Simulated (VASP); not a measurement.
# TiRe (P4/mmm) in VASP: single point with PBEsol

Aim: the single point of TiRe with PBEsol.

All numbers are computed with VASP 6.6.1; they aren't measurements. Logs are shortened: lines on timing, memory, paths and dates and some standing lists are left out, and cuts for length are marked.

## 1. The cell of the first run

It takes space group P4/mmm (No. 123, tetragonal). The conventional cell has a = 3.367 Å, b = 3.367 Å, c = 2.993 Å, α = 90.00°, β = 90.00°, γ = 90.00°. Within 3.7 Å of Ti (site symmetry 4/mmm) lie 8 Re at 2.81 Å and 6 Ti at 2.99 to 3.37 Å. Within 3.7 Å of Re (site symmetry 4/mmm) lie 8 Ti at 2.81 Å and 6 Re at 2.99 to 3.37 Å.

## 2. Single point, PBEsol (strain +0.080 along x and y, -0.040 along z)

INCAR

```
PREC     = Accurate       # precision mode
ENCUT    = 520            # plane-wave cutoff, eV
EDIFF    = 1E-6           # SCF threshold, eV
ISMEAR   = 0              # smearing method
SIGMA    = 0.15           # smearing width, eV
LREAL    = False          # projectors in reciprocal space
LASPH    = True           # aspherical terms in the spheres
NELM     = 100            # most SCF steps
ALGO     = Fast           # electronic algorithm
ISIF     = 2              # what is computed and relaxed
LWAVE    = False          # write WAVECAR
LCHARG   = False          # write CHGCAR
GGA      = PS             # functional
NBANDS   = 16             # bands
```

KPOINTS

```
Automatic mesh
0
Gamma
  16 16 16
```

POSCAR

```
TiRe
1.0
    3.3674400000      0.0000000000      0.0000000000
    0.0000000000      3.3674400000      0.0000000000
    0.0000000000      0.0000000000      2.9932800000
Ti Re
1 1
Direct
    0.5000000000      0.5000000000      0.5000000000
    0.0000000000      0.0000000000      0.0000000000
```

Potentials or basis: VASP PAW PBE potentials, release 64 (Ti_sv, Re).

On the command line:

```bash
cat potpaw_PBE.64/Ti_sv/POTCAR potpaw_PBE.64/Re/POTCAR > POTCAR
mpirun -np 1 vasp_std > vasp.out
```

OUTCAR:

```text
PREC = Accurate
   ENCUT = 520
   EDIFF = 1E-6
   ISMEAR = 0
   LREAL = False
   LASPH = True
   NELM = 100
   ISIF = 2
   GGA = PS

 ion  position               nearest neighbor table
   1  0.500  0.500  0.500-   2 2.81   2 2.81   2 2.81   2 2.81   2 2.81   2 2.81   2 2.81   2 2.81

   2  0.000  0.000  0.000-   1 2.81   1 2.81   1 2.81   1 2.81   1 2.81   1 2.81   1 2.81   1 2.81

  LATTYP: Found a simple tetragonal cell.
 ALAT       =     3.3674400000
 C/A-ratio  =     0.8888888889

  Lattice vectors:

 A1 = (   3.3674400000,   0.0000000000,   0.0000000000)
 A2 = (   0.0000000000,   3.3674400000,   0.0000000000)
 A3 = (   0.0000000000,   0.0000000000,   2.9932800000)

Analysis of symmetry for initial positions (statically):
=====================================================================
 Subroutine PRICEL returns:
 Original cell was already a primitive cell.

 Routine SETGRP: Setting up the symmetry group for a
 simple tetragonal supercell.

 Subroutine GETGRP returns: Found 16 space group operations
 (whereof 16 operations were pure point group operations)
 out of a pool of 16 trial point group operations.

The static configuration has the point symmetry D_4h.

Analysis of symmetry for dynamics (positions and initial velocities):
=====================================================================
 Subroutine PRICEL returns:
 Original cell was already a primitive cell.

 Routine SETGRP: Setting up the symmetry group for a
 simple tetragonal supercell.

 Subroutine GETGRP returns: Found 16 space group operations
 (whereof 16 operations were pure point group operations)
 out of a pool of 16 trial point group operations.

The dynamic configuration has the point symmetry D_4h.

 Subroutine INISYM returns: Found 16 space group operations
 (whereof 16 operations are pure point group operations),
 and found     1 'primitive' translations

----------------------------------------------------------------------------------------

                                     Primitive cell

  volume of cell :      33.9428

  direct lattice vectors                    reciprocal lattice vectors
     3.367440000  0.000000000  0.000000000     0.296961490  0.000000000  0.000000000
     0.000000000  3.367440000  0.000000000     0.000000000  0.296961490  0.000000000
     0.000000000  0.000000000  2.993280000     0.000000000  0.000000000  0.334081676

  length of vectors
     3.367440000  3.367440000  2.993280000     0.296961490  0.296961490  0.334081676

  position of ions in fractional coordinates (direct lattice)
     0.500000000  0.500000000  0.500000000
     0.000000000  0.000000000  0.000000000

  ion indices of the primitive-cell ions
   primitive index   ion index
                 1           1
                 2           2

----------------------------------------------------------------------------------------

 KPOINTS: Automatic mesh

Automatic generation of k-mesh.
 Grid dimensions read from file:
 generate k-points for:   16   16   16

 Generating k-lattice:

  Cartesian coordinates                     Fractional coordinates (reciprocal lattice)
     0.018560093  0.000000000  0.000000000     0.062500000  0.000000000  0.000000000
     0.000000000  0.018560093  0.000000000     0.000000000  0.062500000  0.000000000
     0.000000000  0.000000000  0.020880105     0.000000000  0.000000000  0.062500000

  Length of vectors
     0.018560093  0.018560093  0.020880105

  Shift w.r.t. Gamma in fractional coordinates (k-lattice)
     0.000000000  0.000000000  0.000000000

 Subroutine IBZKPT returns following result:
 ===========================================

 Found    405 irreducible k-points:

 Following reciprocal coordinates:
            Coordinates               Weight
  0.000000  0.000000  0.000000      1.000000
  0.062500  0.000000  0.000000      4.000000
  0.125000  0.000000  0.000000      4.000000
  0.187500  0.000000  0.000000      4.000000
  0.250000  0.000000  0.000000      4.000000
  0.312500  0.000000  0.000000      4.000000
[... 16 lines left out ...]
  0.437500  0.125000  0.000000      8.000000
  0.500000  0.125000  0.000000      4.000000
 [... further k-points ...]
   k-points           NKPTS =    405   k-points in BZ     NKDIM =    405   number of bands    NBANDS=     16
   number of dos      NEDOS =    301   number of ions     NIONS =      2
   total plane-waves  NPLWV =  18816
   dimension x,y,z NGX =    28 NGY =   28 NGZ =   24
   dimension x,y,z NGXF=    56 NGYF=   56 NGZF=   48
   ions per type =               1   1
   NGX,Y,Z   is equivalent  to a cutoff of  13.82, 13.82, 13.33 a.u.
   NGXF,Y,Z  is equivalent  to a cutoff of  27.65, 27.65, 26.66 a.u.
 SYSTEM =  unknown system
   PREC   = accura    normal or accurate (medium, high low for compatibility)
   ISTART =      0    job   : 0-new  1-cont  2-samecut
   ICHARG =      2    charge: 1-file 2-atom 10-const
   ISPIN  =      1    spin polarized calculation?
   LNONCOLLINEAR =      F non collinear calculations
   LSORBIT =      F    spin-orbit coupling
   LASPH  =      T    aspherical Exc in radial PAW
   ENCUT  =  520.0 eV  38.22 Ry    6.18 a.u.   6.26  6.26  5.57*2*pi/ulx,y,z
   NELM   =    100;   NELMIN=  2; NELMDL= -5     # of ELM steps
   EDIFF  = 0.1E-05   stopping-criterion for ELM
   LREAL  =      F    real-space projection
   EDIFFG = 0.1E-04   stopping-criterion for IOM
   NSW    =      0    number of steps for IOM
   IBRION =     -1    ionic relax: 0-MD 1-quasi-New 2-CG
   NFREE  =      0    steps in history (QN), initial steepest desc. (CG)
   ISIF   =      2    stress and relaxation
   ISYM   =      2    0-nonsym 1-usesym 2-fastsym
   POTIM  = 0.5000    time-step for ionic-motion
   TEBEG  =    0.0;   TEEND  =   0.0 temperature during run
   PSTRESS=    0.0 pullay stress
   NELECT =      19.0000    total number of electrons
   NUPDOWN=      -1.0000    fix difference up-down
   EMIN   =  10.00;   EMAX   =-10.00  energy-range for DOS
   EFERMI =   0.00;   METHOD = LEGACY
   ISMEAR =     0;   SIGMA  =   0.15  broadening in eV -4-tet -1-fermi 0-gaus
   EFERMI_NEDOS =   21; number of points for ismear=-14 and -15
   IALGO  =     68    algorithm
   IMIX   =      4    mixing-type and parameters
     AMIX     =   0.40;   BMIX     =  1.00
     AMIX_MAG =   1.60;   BMIX_MAG =  1.00
  volume/ion in A,a.u.               =      16.97       114.53
  Fermi-wavevector in a.u.,A,eV,Ry     =   1.349202  2.549622 24.767315  1.820346
  Thomas-Fermi vector in A             =   2.476808
   LORBIT       =      0    0 simple, 1 ext, 2 COOP (PROOUT), +10 PAW based schemes
   GGA     = PS    functional components
   LHFCALC =     F    Hartree Fock is set to
   AEXX    =    0.0000 exact exchange contribution
   IVDW    =     0    specifies the selected vdW correction
   LEPSILON=     F    determine dielectric tensor
   LRPA    =     F    only Hartree local field effects (RPA)
 non-spin polarized calculation
 RMM-DIIS sequential band-by-band and
 Gauss-broadening in eV      SIGMA  =   0.15
  energy-cutoff  :      520.00
  volume of cell :       33.94
 maximum number of plane-waves:       935
 NGX is ok and might be reduce to    28
   NGX = 13   NGY = 13   NGZ = 11

 number of electron      19.0000001 magnetization

 Free energy of the ion-electron system (eV)
  ---------------------------------------------------
  ext. energy  EPLUGINS =         0.00000000
  ---------------------------------------------------
  free energy    TOTEN  =       -21.96471452 eV

  energy without entropy =      -21.94291441  energy(sigma->0) =      -21.95381447

 E-fermi :   6.8808     XC(G=0): -12.4132

 val. band max:        6.8759059824   @ k =   0.4375   0.0000   0.1250
 cond. band min:       6.8866980974   @ k =   0.4375   0.3125   0.5000
 fundamental gap:      0.0107921150
 Fermi energy:         6.8807969153

 k-point     1 :       0.0000    0.0000    0.0000
  band No.  band energies     occupation
      1     -49.4287      2.00000
      2     -25.7214      2.00000
      3     -25.7214      2.00000
      4     -25.6123      2.00000
      5      -0.4264      2.00000
      6       3.1767      2.00000
[... 8 lines left out ...]
     15      11.0585      0.00000
     16      14.2594      0.00000

 k-point     2 :       0.0625    0.0000    0.0000
  band No.  band energies     occupation
      1     -49.4284      2.00000
      2     -25.7253      2.00000
      3     -25.7214      2.00000
      4     -25.6122      2.00000
      5      -0.3581      2.00000
      6       3.2216      2.00000
[... 8 lines left out ...]
     15      10.8281      0.00000
     16      13.9972      0.00000

 k-point     3 :       0.1250    0.0000    0.0000
  band No.  band energies     occupation
      1     -49.4274      2.00000
      2     -25.7364      2.00000
      3     -25.7215      2.00000
      4     -25.6120      2.00000
      5      -0.1566      2.00000
      6       3.3513      2.00000
[... 8 lines left out ...]
     15      10.6385      0.00000
     16      13.3166      0.00000

 k-point     4 :       0.1875    0.0000    0.0000
  band No.  band energies     occupation
      1     -49.4260      2.00000
      2     -25.7530      2.00000
      3     -25.7216      2.00000
      4     -25.6116      2.00000
      5       0.1670      2.00000
      6       3.5499      2.00000
[... 8 lines left out ...]
     15      10.4615      0.00000
     16      12.4326      0.00000
[... 324 lines left out ...]
 k-point    22 :       0.3750    0.1250    0.0000
  band No.  band energies     occupation
      1     -49.4205      2.00000
      2     -25.8056      2.00000
      3     -25.7337      2.00000
      4     -25.6092      2.00000
      5       1.7584      2.00000
      6       4.0132      2.00000
[... 8 lines left out ...]
     15      10.2352      0.00000
     16      10.5742      0.00000

 k-point    23 :       0.4375    0.1250    0.0000
  band No.  band energies     occupation
      1     -49.4196      2.00000
      2     -25.8161      2.00000
      3     -25.7335      2.00000
      4     -25.6089      2.00000
      5       2.1529      2.00000
      6       3.9818      2.00000
[... 8 lines left out ...]
     15       9.9558      0.00000
     16      10.2006      0.00000

 k-point    24 :       0.5000    0.1250    0.0000
  band No.  band energies     occupation
      1     -49.4193      2.00000
      2     -25.8198      2.00000
      3     -25.7334      2.00000
      4     -25.6088      2.00000
      5       2.3183      2.00000
      6       3.9411      2.00000
[... 8 lines left out ...]
     15       9.7455      0.00000
     16      10.1054      0.00000

 [... further k-points ...]
[... 5 lines left out ...]
  --------------------------------------------------------------------------------------
  -------------------------------------------------------------------------------------
  Total       -6.4769716     -6.4769716     -3.2453804      0.0000000      0.0000000      0.0000000
  in kB     -305.7281980   -305.7281980   -153.1895433      0.0000000      0.0000000      0.0000000
  external PRESSURE =    -254.8819798 kB  Pullay stress =       0.0000000 kB

 VOLUME and BASIS-vectors are now :
 -----------------------------------------------------------------------------
  energy-cutoff  :      520.00
  volume of cell :       33.94
      direct lattice vectors                 reciprocal lattice vectors
     3.367440000  0.000000000  0.000000000     0.296961490  0.000000000  0.000000000
     0.000000000  3.367440000  0.000000000     0.000000000  0.296961490  0.000000000
     0.000000000  0.000000000  2.993280000     0.000000000  0.000000000  0.334081676

 POSITION                                       TOTAL-FORCE (eV/Angst)
 -----------------------------------------------------------------------------------
      1.68372      1.68372      1.49664         0.000000      0.000000      0.000000
      0.00000      0.00000      0.00000         0.000000      0.000000      0.000000
 -----------------------------------------------------------------------------------
    total drift:                                0.000000      0.000000      0.000000

  FREE ENERGIE OF THE ION-ELECTRON SYSTEM (eV)
  ---------------------------------------------------
  free  energy   TOTEN  =       -21.9647145211 eV

  energy  without entropy=      -21.9429144145  energy(sigma->0) =      -21.95381447
```

Wall time 15 min (1 thread of Intel Xeon 8259CL, shared host); peak memory 0.36 GiB.

What came out:

* Free energy: -21.9647 eV
* Pressure: -25.5 GPa
* Band gap on the k mesh: zero (an odd number of electrons rules out a gap without spin polarisation)

Caveat: the cell differs from its parent crystal (strain +0.080 along x and y, -0.040 along z); the stress differs along the axes, from -31 to -15 GPa; the PAW data sets were made with another functional, which shifts forces and pressure a little; spin-orbit coupling is left out, which moves the levels of the heavy elements.
